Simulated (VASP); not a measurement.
# Gap, carriers and strain in GeI2 (P-3m1), part 11 of 11

Aim: the gap of GeI2, the masses at its band edges and their response to strain. The start is a cell from a database of measured crystal structures.

VASP 6.6.1, plane waves and PAW; the level of theory is named at each step.

So far, least gap on mesh and path (eV): step 3 (bands on a dense mesh) 1.80; step 18 (k-mesh 8×8×4, points per path segment 16, strain along y -0.5 %) 1.79; step 20 (k-mesh 8×8×4, points per path segment 16, strain along y 0.5 %) 1.80; step 22 (k-mesh 8×8×4, points per path segment 16, strain along z -0.5 %) 1.78; step 24 (k-mesh 8×8×4, points per path segment 16, strain along z 0.5 %) 1.81.

The database entry behind the starting cell has ideal inner coordinates that were not refined, so it need not match the best structure at ambient conditions.

## 27. Bands with HSE06

This step: HSE06; plane waves and PAW (Ge_d, I) (VASP 6.6.1).

A quarter of screened exact exchange corrects much of the semilocal gap error; its cost forces a coarser mesh.

Input file INCAR:

```
SYSTEM = GeI2
PREC = Accurate
ENCUT = 410
EDIFF = 1E-06
NELM = 100
ISMEAR = 0
SIGMA = 0.02
LREAL = .FALSE.
ALGO = Normal
LHFCALC = .TRUE.
AEXX = 0.25
GGA = PE
HFSCREEN = 0.2
LASPH = .TRUE.
NBANDS = 20
PRECFOCK = Fast
LORBIT = 11
LWAVE = .FALSE.
LCHARG = .FALSE.
KPAR = 4
ISIF = 2
```

Input file POSCAR:

```
GeI2
1.0
    4.1300000360      0.0000000000      0.0000000000
   -2.0650000180      3.5766849490      0.0000000000
    0.0000000000      0.0000000000      6.7900000000
Ge I
1 2
Direct
    0.0000000000      0.0000000000      0.0000000000
    0.3333333330      0.6666666670      0.2583347488
    0.6666666670      0.3333333330      0.7416652512
```

Input file KPOINTS:

```
Automatic mesh
0
Gamma
4 4 2
0 0 0
```

Input file KPOINTS_OPT:

```
Line mode
8
Line-mode
Reciprocal
  0.00000000   0.00000000   0.00000000 GAMMA
  0.50000000   0.00000000   0.00000000 M

  0.50000000   0.00000000   0.00000000 M
  0.33333333   0.33333333   0.00000000 K

  0.33333333   0.33333333   0.00000000 K
  0.00000000   0.00000000   0.00000000 GAMMA

  0.00000000   0.00000000   0.00000000 GAMMA
  0.00000000   0.00000000   0.50000000 A

  0.00000000   0.00000000   0.50000000 A
  0.50000000   0.00000000   0.50000000 L

  0.50000000   0.00000000   0.50000000 L
  0.33333333   0.33333333   0.50000000 H

  0.33333333   0.33333333   0.50000000 H
  0.00000000   0.00000000   0.50000000 A

  0.50000000   0.00000000   0.50000000 L
  0.50000000   0.00000000   0.00000000 M

  0.33333333   0.33333333   0.00000000 K
  0.33333333   0.33333333   0.50000000 H
```

Potentials, in the order of the species: Ge_d and I (PBE family, release 64).

The run starts from files that an earlier step left in the folder.

Started as:

```sh
$ mpirun -np 4 vasp_std
```

Output:

```text
[banner, memory and clock lines left out]
running    4 mpi-ranks, on    1 nodes
 distrk:  each k-point on    1 cores,    4 groups
 distr:  one band on    1 cores,    1 groups

 POSCAR found type information on POSCAR GeI
 POSCAR found :  2 types and       3 ions
 LDA part: xc-table for (Slater+PW92), standard interpolation
 found WAVECAR, reading the header
 POSCAR, INCAR and KPOINTS ok, starting setup
 FFT: planning ... GRIDC
 FFT: planning ... GRID_SOFT
 FFT: planning ... GRID
 reading WAVECAR
 the WAVECAR file was read successfully
 initial charge from wavefunction
 entering main loop
       N       E                     dE             d eps       ncg     rms          rms(c)
DAV:   1    -0.103575718988E+02   -0.10358E+02   -0.11614E+00   416   0.120E+01    0.497E+00
DAV:   2    -0.103564283387E+02    0.11436E-02   -0.43832E-02   340   0.181E+00    0.302E+00
DAV:   3    -0.103515449264E+02    0.48834E-02   -0.85019E-03   372   0.845E-01    0.180E+00
DAV:   4    -0.103507900037E+02    0.75492E-03   -0.25737E-03   348   0.401E-01    0.105E+00
DAV:   5    -0.103505540401E+02    0.23596E-03   -0.33575E-04   380   0.181E-01    0.625E-01
DAV:   6    -0.103504632632E+02    0.90777E-04   -0.90013E-05   372   0.863E-02    0.359E-01
DAV:   7    -0.103504393295E+02    0.23934E-04   -0.33068E-05   416   0.399E-02    0.198E-01
DAV:   8    -0.103504329832E+02    0.63464E-05   -0.62798E-06   372   0.175E-02    0.111E-01
DAV:   9    -0.103504312381E+02    0.17450E-05   -0.16852E-06   312   0.910E-03    0.629E-02
DAV:  10    -0.103504309194E+02    0.31874E-06   -0.59584E-07   204   0.560E-03
   1 F= -.10350431E+02 E0= -.10350431E+02  d E =-.476929E-37
 Start KPOINTS_OPT (optional k-point list driver)
k-point batch [1-8\72]
       N       E                     dE             ncg
DAV:   1    -0.285309096113E+03   -0.31281E+04      364
DAV:   2    -0.194592381513E+04   -0.16606E+04      360
DAV:   3    -0.219701577756E+04   -0.25109E+03      380
DAV:   4    -0.221098783616E+04   -0.13972E+02      372
DAV:   5    -0.221141562006E+04   -0.42778E+00      460
DAV:   6    -0.221142261416E+04   -0.69941E-02      428
DAV:   7    -0.221142277125E+04   -0.15709E-03      452
DAV:   8    -0.221142277538E+04   -0.41241E-05      368
DAV:   9    -0.221142277556E+04   -0.18023E-06      248
[...]
k-point batch [65-72\72]
       N       E                     dE             ncg
DAV:   1    -0.461033773555E+03   -0.71004E+04      376
DAV:   2    -0.205106034935E+04   -0.15900E+04      348
DAV:   3    -0.227372051082E+04   -0.22266E+03      396
DAV:   4    -0.228421177392E+04   -0.10491E+02      396
DAV:   5    -0.228456029647E+04   -0.34852E+00      464
DAV:   6    -0.228456740267E+04   -0.71062E-02      416
DAV:   7    -0.228456752865E+04   -0.12598E-03      460
DAV:   8    -0.228456753043E+04   -0.17723E-05      364
DAV:   9    -0.228456753051E+04   -0.87855E-07      224
```

Run time: 4.2 min. Hardware: 4 MPI ranks of Intel Xeon 6975P-C (Granite Rapids), shared host; peak memory 1.2 GiB.

From OUTCAR (step 27):

```text
   k-points           NKPTS =      8   k-points in BZ     NKDIM =     32   number of bands    NBANDS=     20

   NELECT =      28.0000    total number of electrons

  exchange ACFDT corr.  =         0.00000000  see jH, gK, PRB 81, 115126

 E-fermi :   3.7262

 k-point     1 :       0.0000    0.0000    0.0000
  band No.  band energies     occupation
    ...
     10       1.9554      2.00000
     11       2.0045      2.00000
     12       2.0451      2.00000
     13       2.0451      2.00000
     14       2.1783      2.00000
     15       6.3482      0.00000
     16       6.7679      0.00000
     17       6.7679      0.00000
     18      10.7253      0.00000
     19      11.3713      0.00000
    ...

  Total        1.5063190      1.5063190      1.1210089     -0.0000000     -0.0000000     -0.0000000
  in kB       24.0617387     24.0617387     17.9068468     -0.0000000     -0.0000000     -0.0000000
  external PRESSURE =      22.0101080 kB  Pullay stress =       0.0000000 kB

 POSITION                                       TOTAL-FORCE (eV/Angst)
 -----------------------------------------------------------------------------------
      0.00000      0.00000      0.00000        -0.000000      0.000000      0.000000
     -0.00000      2.38446      1.75409        -0.000000      0.000000     -0.003271
      2.06500      1.19223      5.03591         0.000000     -0.000000      0.003271
 -----------------------------------------------------------------------------------
    total drift:                                0.000000      0.000002      0.000000

  FREE ENERGIE OF THE ION-ELECTRON SYSTEM (eV)
  ---------------------------------------------------
  free  energy   TOTEN  =       -10.3504309194 eV

  energy  without entropy=      -10.3504309194  energy(sigma->0) =      -10.35043092

[... 7 parts as in an earlier step ...]

[... 9 further parts left out ...]
```

The k-mesh is coarse for exact exchange; levels may shift by about 0.1 eV on a finer one.

This step gave:

```
free energy (TOTEN)               : -10.35 eV
Fermi energy                      : 3.726 eV
pressure                          : 2.201 GPa
least gap on mesh and path        : 2.521 eV
least direct gap on mesh and path : 2.521 eV
```

Electronic bands along the path, in eV, zero at the valence-band top; v1 is the highest filled band, c1 the lowest empty one:

| point | v4 | v3 | v2 | v1 | c1 | c2 | c3 | c4 |
| --- | --- | --- | --- | --- | --- | --- | --- | --- |
| Γ | -1.55 | -1.50 | -1.50 | -1.37 | 2.80 | 3.22 | 3.22 | 7.18 |
| 0.43 of the way | -2.50 | -1.50 | -1.29 | -0.32 | 2.95 | 3.55 | 3.90 | 6.25 |
| M | -3.21 | -2.74 | -1.53 | -0.91 | 2.98 | 3.71 | 4.99 | 5.10 |
| 0.57 of the way | -3.73 | -2.62 | -2.52 | -0.96 | 4.08 | 4.26 | 5.03 | 6.03 |
| K | -3.95 | -2.78 | -2.78 | -1.19 | 4.74 | 4.74 | 5.03 | 7.17 |
| 0.57 of the way | -2.16 | -2.02 | -1.39 | -0.32 | 3.43 | 3.49 | 3.92 | 6.65 |
| Γ | -1.55 | -1.50 | -1.50 | -1.37 | 2.80 | 3.22 | 3.22 | 7.18 |
| 0.43 of the way | -1.67 | -1.41 | -1.41 | -0.54 | 2.69 | 3.13 | 3.13 | 7.19 |
| A | -1.73 | -1.32 | -1.32 | 0.00 | 2.52 | 3.01 | 3.01 | 6.81 |
| 0.57 of the way | -2.60 | -2.48 | -1.69 | -0.88 | 3.64 | 3.97 | 4.23 | 5.97 |
| L | -2.99 | -2.22 | -1.93 | -1.55 | 3.32 | 3.73 | 4.30 | 5.50 |
| 0.57 of the way | -3.71 | -1.84 | -1.77 | -0.69 | 3.44 | 3.57 | 4.19 | 6.53 |
| H | -4.32 | -1.71 | -1.71 | -0.38 | 3.38 | 3.38 | 4.14 | 7.95 |
| 0.43 of the way | -3.12 | -2.11 | -2.03 | -0.34 | 3.27 | 4.24 | 4.37 | 6.40 |
| A | -1.73 | -1.32 | -1.32 | 0.00 | 2.52 | 3.01 | 3.01 | 6.81 |
| jump to L | -2.99 | -2.22 | -1.93 | -1.55 | 3.32 | 3.73 | 4.30 | 5.50 |
| 0.43 of the way | -3.09 | -2.14 | -1.76 | -1.47 | 3.41 | 3.95 | 4.06 | 5.38 |
| M | -3.21 | -2.74 | -1.53 | -0.91 | 2.98 | 3.71 | 4.99 | 5.10 |
| jump to K | -3.95 | -2.78 | -2.78 | -1.19 | 4.74 | 4.74 | 5.03 | 7.17 |
| 0.57 of the way | -4.19 | -2.10 | -2.10 | -0.70 | 3.88 | 3.88 | 4.49 | 7.55 |
| H | -4.32 | -1.71 | -1.71 | -0.38 | 3.38 | 3.38 | 4.14 | 7.95 |

Of the projections kept (Ge, I), the largest for each band there; the rest of the weight can lie on other orbitals:

| point | v4 | v3 | v2 | v1 | c1 | c2 | c3 | c4 |
| --- | --- | --- | --- | --- | --- | --- | --- | --- |
| Γ | I 0.88 | I 0.97 | I 0.97 | I 0.62 | Ge 0.57 | Ge 0.70 | Ge 0.70 | I 0.62 |
| M | I 0.80 | I 0.88 | I 0.97 | I 0.77 | Ge 0.62 | Ge 0.62 | I 0.77 | I 0.52 |
| K | I 0.76 | I 0.96 | I 0.96 | I 0.71 | Ge 0.51 | Ge 0.51 | Ge 0.56 | I 0.86 |
| Γ | I 0.88 | I 0.97 | I 0.97 | I 0.62 | Ge 0.57 | Ge 0.70 | Ge 0.70 | I 0.62 |
| A | I 0.86 | I 0.97 | I 0.97 | I 0.69 | Ge 0.67 | Ge 0.72 | Ge 0.72 | I 0.81 |
| L | I 0.78 | I 0.90 | I 0.98 | I 0.75 | Ge 0.61 | I 0.54 | Ge 0.58 | I 0.68 |

At this level the gap is 2.52 eV. At 2.2 GPa the cell is away from the equilibrium volume of this level: left free, it would expand.

## 28. Summary of results

```
gap, PBEsol                                                               : 1.80 eV
gap with spin-orbit coupling                                              : 1.66 eV
gap, HSE06 without spin-orbit coupling                                    : 2.52 eV
electron masses, over the table's valid entries, with spin-orbit coupling : 0.18 to 1.1 electron masses
hole masses, over the table's valid entries, with spin-orbit coupling     : 0.49 to 3.1 electron masses
mean electronic dielectric constant                                       : 8.56
```

In words: In this P-3m1 structure the PBEsol gap is 1.80 eV and indirect; the smallest direct gap is 1.81 eV. Spin-orbit coupling changes the gap by -144 meV on the same mesh. HSE06, on a coarser mesh, gives 2.52 eV, 0.72 eV more. The masses of the two step lengths differ by up to 2 %, so the edges with valid masses are near parabolic there; other directions were not tested. The strain series leaves spin-orbit coupling out, which matters to this gap, so its slopes would differ with it. An edge lies off the Cartesian axes of reciprocal space, where x, y and z need not be principal axes, so masses along them can mix longitudinal and transverse values. Stretching all axes by 0.5 % moves the gap by +15 meV. Where a small direct gap sets a mass, a semilocal functional that makes the gap too small makes the mass too light; phonons, excitons and temperature are left out.

[Lines on the potential files, build, host, timing and source positions are cut from VASP's logs without a mark.]

[Logs are printed without paths, hosts, clocks, repeated set-up lines and the standing remarks that a program may print on its own settings, such as how far it seeks lower states.]

[Hosts, paths, dates, database ids (printed as entryN), source tags and the programs' standing remarks are cut or masked in the printed files.]

[In band tables of VASP the shares of atoms and orbitals are scaled to a sum of 1 inside the atoms' spheres.]

[Gaps and slopes under strain along one axis are those of the sampled path and mesh points; where strain splits equal valleys, another of them can be the edge.]
